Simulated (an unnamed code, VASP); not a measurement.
# CuO (Tenorite): VASP beside the unnamed code

One calculation is typed for both programs; each brings its own data sets. How far apart do they land? The cell is taken from a series of runs on this material, whose earlier steps may have relaxed, scaled, displaced or heated it; both programs get it as it stands.

Calculated with the unnamed code; plane waves, with VASP 6.6.1 beside it; PBE, DFT+U.

## Step 1: The starting structure

The structure is monoclinic, space group Cc (No. 9). Conventional cell: a = 4.689 Å, b = 3.427 Å, c = 5.132 Å, α = 90.00°, β = 99.65°, γ = 90.00°. Nearest to Cu lie 4 O at 1.91 to 2.02 Å. O has 4 Cu at 1.91 to 2.02 Å nearest. Farther neighbours and most contacts between anions are not listed.

## Step 2: unnamed code: single point, PBE, DFT+U, pair 1

The unnamed code runs on its default PAW (the set named soft_2) files.

A single point takes one fixed geometry, so differences don't come from the geometry; what else differs is listed under the comparison.

Input file input.yaml:

```yaml
crystal:
  lattice:
    - [2.34465, -1.7134, 0.0]
    - [2.34465, 1.7134, 0.0]
    - [-0.860554355, 0.0, 5.059436393]
  atoms:
    - { symbol: Cu, position: [0.0032, 0.4968, 0.0], spin: 1.0 }
    - { symbol: Cu, position: [0.4968, 0.0032, 0.5], spin: 1.0 }
    - { symbol: O, position: [0.5714, 0.4056, 0.2537] }
    - { symbol: O, position: [0.4056, 0.5714, 0.7537] }
magnetization:
  spin_polarized: true
kpoints:
  mp_grid: { grid: [9, 9, 5] }
hamiltonian:
  xc: pbe
  hubbard:
    sites: [{ species: Cu, l: d, u_eff: 5.4 }]
    projectors: ortho-atomic
scf:
  occupations: { method: fermi_dirac, width: 0.05 }
output:
  eigenvalues: true
```

Run with:

```bash
dft run input.yaml --threads 4 --pin off --max-ram 8192MiB --backend cpu --events-out ev --progress --plain --runs-dir out
```

Numbers of over 12 decimals in the logs are rounded to 6 here.

Output:

```text
Engine: dft, aarch64-unknown-linux-gnu
Pseudopotentials: kind: paw
Pseudopotential: Cu, paw, valence charge 19, recommended cutoff 420 eV (normal), Cu.paw
Pseudopotential: O, paw, valence charge 6, recommended cutoff 420 eV (normal), O.paw
Functional definition: PBE
  parameter kappa = 0.804
  parameter beta = 0.066725
  exchange = pbe_x(kappa = kappa, mu = beta*pi^2/3)
  correlation = pbe_c(beta = beta)
Crystal: 4 atoms, lattice volume = 40.651 Å³
Basis set: ecut = 420 eV, 789 PW (Γ)
Bands: 32, of which v1, the nominal top of the filled ones, is band 25 counted from 1 (24 counted from 0)
Symmetry: 2 space group operations
Space group: Cc (ITA 9), of the structure as read, at distance tolerance 3.4e-5 Å
Magnetic group: BNS 9.37 (UNI 44), of the structure as read, at distance tolerance 3.4e-5 Å
k-points: 115 of 405 (time reversal used)
Non-local potential: Cu, projectors of the file, l = 0: 3, l = 1: 2, l = 2: 3, l = 3: 1
Non-local potential: O, projectors of the file, l = 0: 2, l = 1: 2, l = 2: 1
PAW form: soft (Blöchl's): semilocal exchange-correlation on the pseudo side does not see the compensation charge
PAW one-centre angular grid: Cu, 590 points (default); XC on 64 Gauss nodes
PAW one-centre angular grid: O, 110 points (default); XC on 64 Gauss nodes
Initial density: superposition of atomic densities (chi_scale 0.1, normalization cell, long waves kept (reshape's long-wave potential 0.00 eV rms))
Starting moments: Σ|m| = 2 μB on 2 of 4 sites
Initial wavefunctions: pseudopotential atomic-orbital guess
Functional: x = pbe(κ = 0.804, μ = 0.219515), c = pbe(β = 0.066725)
iter 1 solved again at ethr=3.02e-3 eV; its pass at ethr=3.10e-3 eV (dr2=1.51e0 eV) is discarded
SCF iter   1: F=—  HF=-14379.397557 eV  |F-HF|=—  |Δ(HF+E_count)|=         —  Δρ=1.17e-1 (↑6.99e-2 ↓1.17e-1)  dr2=1.52e0  dr2_m=2.91e0  M=0.478 μB ∫|m|=0.520 μB  β_m=0.30  ethr=3.02e-3  ⟨swp⟩=1.1  Hψ=35471  notcnv=0
preconditioner: auto → Kerker (q_TF=auto, 2.824 Å⁻¹)  [metal: Δε(μ)=0.023 eV  Ē_g=14.549 eV  σ=0.050 eV  W_gap=0.12  n_scr=20 (ndim 8)  ℏωp=34.0 eV  f_vac=0.000  D(μ)=1.69/eV (n_scr^D=18)]
spin=Collinear: Kerker preconditioning applied to the charge; magnetization (m = ρ↑ − ρ↓) channel mixes plain (no charge-response kernel on spin).
SCF iter   2: F=—  HF=-14379.483697 eV  |F-HF|=—  |Δ(HF+E_count)|=   8.61e-2  Δρ=6.43e-2 (↑6.43e-2 ↓5.74e-2)  dr2=1.29e-1  dr2_m=1.25e0  M=0.574 μB ∫|m|=0.613 μB  β_m=0.30  ethr=3.02e-3  ⟨swp⟩=2.5  Hψ=11480  notcnv=0
SCF iter   3: F=—  HF=-14379.727032 eV  |F-HF|=—  |Δ(HF+E_count)|=   2.43e-1  Δρ=4.63e-2 (↑4.63e-2 ↓3.91e-2)  dr2=7.33e-2  dr2_m=6.11e-1  M=0.596 μB ∫|m|=0.630 μB  β_m=0.30  ethr=2.58e-4  ⟨swp⟩=2.0  Hψ=13029  notcnv=0  defer=378
SCF iter   4: F=—  HF=-14379.930143 eV  |F-HF|=—  |Δ(HF+E_count)|=   2.03e-1  Δρ=3.03e-2 (↑3.03e-2 ↓2.44e-2)  dr2=2.00e-2  dr2_m=2.76e-1  M=0.636 μB ∫|m|=0.667 μB  β_m=0.30  ethr=1.47e-4  ⟨swp⟩=2.2  Hψ=14015  notcnv=0  defer=378
SCF iter   5: F=—  HF=-14379.987135 eV  |F-HF|=—  |Δ(HF+E_count)|=   5.70e-2  Δρ=2.20e-2 (↑2.20e-2 ↓1.45e-2)  dr2=2.34e-2  dr2_m=1.23e-1  M=0.672 μB ∫|m|=0.701 μB  β_m=0.30  ethr=3.99e-5  ⟨swp⟩=2.8  Hψ=12039  notcnv=0  defer=379
SCF iter   6: F=—  HF=-14380.012651 eV  |F-HF|=—  |Δ(HF+E_count)|=   2.55e-2  Δρ=1.36e-2 (↑1.25e-2 ↓1.36e-2)  dr2=1.83e-3  dr2_m=6.24e-2  M=0.684 μB ∫|m|=0.711 μB  β_m=0.30  ethr=3.99e-5  ⟨swp⟩=2.4  Hψ=11442  notcnv=0  defer=380
SCF iter   7: F=—  HF=-14380.030606 eV  |F-HF|=—  |Δ(HF+E_count)|=   1.80e-2  Δρ=1.07e-2 (↑6.99e-3 ↓1.07e-2)  dr2=3.55e-3  dr2_m=2.88e-2  M=0.705 μB ∫|m|=0.731 μB  β_m=0.30  ethr=3.67e-6  ⟨swp⟩=2.0  Hψ=14394  notcnv=0  defer=380
SCF iter   8: F=—  HF=-14380.040506 eV  |F-HF|=—  |Δ(HF+E_count)|=   9.90e-3  Δρ=5.58e-3 (↑5.08e-3 ↓5.58e-3)  dr2=3.16e-4  dr2_m=1.05e-2  M=0.745 μB ∫|m|=0.770 μB  β_m=1.00  ethr=3.67e-6  ⟨swp⟩=1.9  Hψ=9097  notcnv=0  defer=380
SCF iter   9: F=—  HF=-14380.047663 eV  |F-HF|=—  |Δ(HF+E_count)|=   7.16e-3  Δρ=2.72e-3 (↑2.72e-3 ↓2.67e-3)  dr2=1.33e-3  dr2_m=2.32e-3  M=0.802 μB ∫|m|=0.830 μB  β_m=1.00  ethr=6.32e-7  ⟨swp⟩=2.0  Hψ=12751  notcnv=0  defer=380
[...]
SCF iter  19: F=—  HF=-14380.399460 eV  |F-HF|=—  |Δ(HF+E_count)|=   8.75e-2  Δρ=3.57e-2 (↑2.85e-2 ↓3.57e-2)  dr2=1.30e0  dr2_m=8.19e-3  M=1.994 μB ∫|m|=2.053 μB  β_m=0.30  ethr=6.32e-7  ⟨swp⟩=2.0  Hψ=13476  notcnv=0  defer=381
Mixer restart at iter 19: flushing history
spin-set hold released at iteration 19 (site moments' squared step at or under half its running peak, from the soft ceiling on): the magnetisation degrees of freedom join the quasi-Newton model from the next iteration; the mixer history was flushed
SCF iter  20: F=—  HF=-14380.245837 eV  |F-HF|=—  |Δ(HF+E_count)|=   1.54e-1  Δρ=1.31e-2 (↑1.31e-2 ↓8.87e-3)  dr2=1.75e-1  dr2_m=2.32e-3  M=1.974 μB ∫|m|=2.029 μB  β_m=0.38  ethr=6.32e-7  ⟨swp⟩=4.0  Hψ=21697  notcnv=0  defer=384
SCF iter  21: F=—  HF=-14380.227776 eV  |F-HF|=—  |Δ(HF+E_count)|=   1.81e-2  Δρ=7.64e-3 (↑7.64e-3 ↓6.16e-3)  dr2=6.45e-2  dr2_m=9.08e-4  M=1.979 μB ∫|m|=2.039 μB  β_m=0.47  ethr=6.32e-7  ⟨swp⟩=3.4  Hψ=18283  notcnv=0  defer=403
SCF iter  22: F=—  HF=-14380.215177 eV  |F-HF|=—  |Δ(HF+E_count)|=   1.26e-2  Δρ=3.17e-3 (↑2.22e-3 ↓3.17e-3)  dr2=4.35e-3  dr2_m=6.42e-4  M=1.978 μB ∫|m|=2.042 μB  β_m=0.63  ethr=6.32e-7  ⟨swp⟩=3.0  Hψ=17029  notcnv=0  defer=403
SCF iter  23: F=—  HF=-14380.216553 eV  |F-HF|=—  |Δ(HF+E_count)|=   1.38e-3  Δρ=2.58e-3 (↑8.55e-4 ↓2.58e-3)  dr2=1.50e-3  dr2_m=5.28e-4  M=1.974 μB ∫|m|=2.040 μB  β_m=0.81  ethr=6.32e-7  ⟨swp⟩=2.0  Hψ=14421  notcnv=0  defer=403
SCF iter  24: F=—  HF=-14380.217775 eV  |F-HF|=—  |Δ(HF+E_count)|=   1.22e-3  Δρ=9.48e-4 (↑1.95e-4 ↓9.48e-4)  dr2=2.49e-4  dr2_m=9.84e-5  M=1.967 μB ∫|m|=2.035 μB  β_m=0.90  ethr=6.32e-7  ⟨swp⟩=2.0  Hψ=12936  notcnv=0  defer=403
SCF iter  25: F=—  HF=-14380.217773 eV  |F-HF|=—  |Δ(HF+E_count)|=   1.86e-6  Δρ=8.95e-5 (↑6.49e-5 ↓8.95e-5)  dr2=2.59e-6  dr2_m=1.56e-6  M=1.969 μB ∫|m|=2.037 μB  β_m=0.95  ethr=4.99e-7  ⟨swp⟩=2.1  Hψ=10653  notcnv=0  defer=403
SCF iter  26: F=—  HF=-14380.217771 eV  |F-HF|=—  |Δ(HF+E_count)|=   2.21e-6  Δρ=2.99e-5 (↑1.66e-5 ↓2.99e-5)  dr2=4.59e-7  dr2_m=9.27e-8  M=1.969 μB ∫|m|=2.037 μB  β_m=0.97  ethr=5.19e-9  ⟨swp⟩=2.1  Hψ=11316  notcnv=0  defer=403
SCF iter  27: F=-14380.217771 eV  HF=-14380.217771 eV  |F-HF|=2.65e-8  |Δ(HF+E_count)|=   3.18e-7  Δρ=7.19e-6 (↑4.29e-6 ↓7.19e-6)  dr2=2.33e-8  dr2_m=5.17e-9  M=1.969 μB ∫|m|=2.037 μB  ethr=2.00e-10  ⟨swp⟩=5.6  Hψ=23777  notcnv=0
SCF 1 converged in 27 iterations: F = -14380.217771 eV  dr2 = 2.33e-8
  greatest PAW one-centre occupation: 1.000 electrons in one spin orbital (limit 2), on the Cu atom at site 1 (counted from 0), in its partial waves of l = 0
SCF converged after 27 iterations
Magnetization: 1.9689 μB (25.9845 up, 24.0155 down)
Absolute magnetization: 2.0136 μB (∫|ρ↑−ρ↓|, with the PAW one-centre terms)
Spin contamination: 0.0041 ħ² per cell (⟨S²⟩ above its minimum at these occupations)
Per-site moments (μB) at R_I (Å): [(0.628380, 0.786800), (0.628380, 0.786800), (0.317803, 0.786800), (0.317803, 0.786800)]
Free energy (F): -14380.217771 eV
Harris-Foulkes:  -14380.217771 eV  (|F-HF|=2.65e-8)
Internal energy: -14380.214601 eV  (E = F + TS)
E sigma→0 (E₀):  -14380.216186 eV
Entropy (-TS):   -0.003170 eV (-0.793 meV/atom)
Fermi energy:    11.770088 eV
--- Per-component energies (eV) ---
  E_band       = -908.957116
  E_kinetic    = 943.241322
  E_local      = -9666.378487  (includes V_loc(G=0)·N_el)
  E_nonlocal   = 876.244631
  E_hartree    = 4183.134536
  E_xc         = -323.911613
  E_vxc        = -415.817477  (∫ρ·V_xc dr)
  E_hubbard    = 1.646602  (on-site DFT+U / exact-exchange correction)
  E_vhub       = -47.294895  (the Hubbard potential's part of the band-sum identity)
  E_paw        = -3637.359779  (= ΣΔE_a)
  E_vpaw       = -965.223442  (= ΣTr[D̂ρ^β])
  E_aug_tail   = 0.005563  (compensation charges beyond the density's cutoff)
  E_ewald      = -6756.837377
  E_smearing   = -0.003170  (= −TS)
  E_closure    = -0.000000  (closes the sum)
  Σ components = -14380.217771   (vs F -14380.217771, Δ=0.00e0)
--- Band table (eV; the first three rows and the last of 230) ---
  k-point 0 ↑: bands = [... 21 lower, 9.1374, 9.1380, 9.5289, 11.2000, 11.7685, 13.5055, 18.1743, 20.1771, ... 3 higher]
  k-point 1 ↑: bands = [... 21 lower, 8.9643, 9.3103, 9.3992, 11.1393, 11.6191, 14.1010, 17.5348, 21.0670, ... 3 higher]
  k-point 2 ↑: bands = [... 21 lower, 8.2565, 9.6534, 9.7354, 11.0435, 11.2656, 15.2690, 16.4576, 22.7991, ... 3 higher]
  k-point 114 ↓: bands = [... 21 lower, 9.0134, 9.5398, 9.9265, 12.3601, 13.0392, 17.1009, 18.1011, 20.9365, ... 3 higher]
Occupation matrices written to <dir>
```

Run time: 17 s. Hardware: 4 threads of Arm Neoverse V2, shared host; peak memory 0.52 GiB.

(Continued in part 2 of 2.)

[Lines on the potential files, build, host, timing and source positions are cut from VASP's logs without a mark.]

[Logs are printed without paths, hosts, clocks, repeated set-up lines and the standing remarks that a program may print on its own settings, such as how far it seeks lower states.]

[Hosts, paths, dates, database ids (printed as entryN), source tags and the programs' standing remarks are cut or masked in the printed files.]

[VASP runs that did not converge can be left out without a line of their own.]
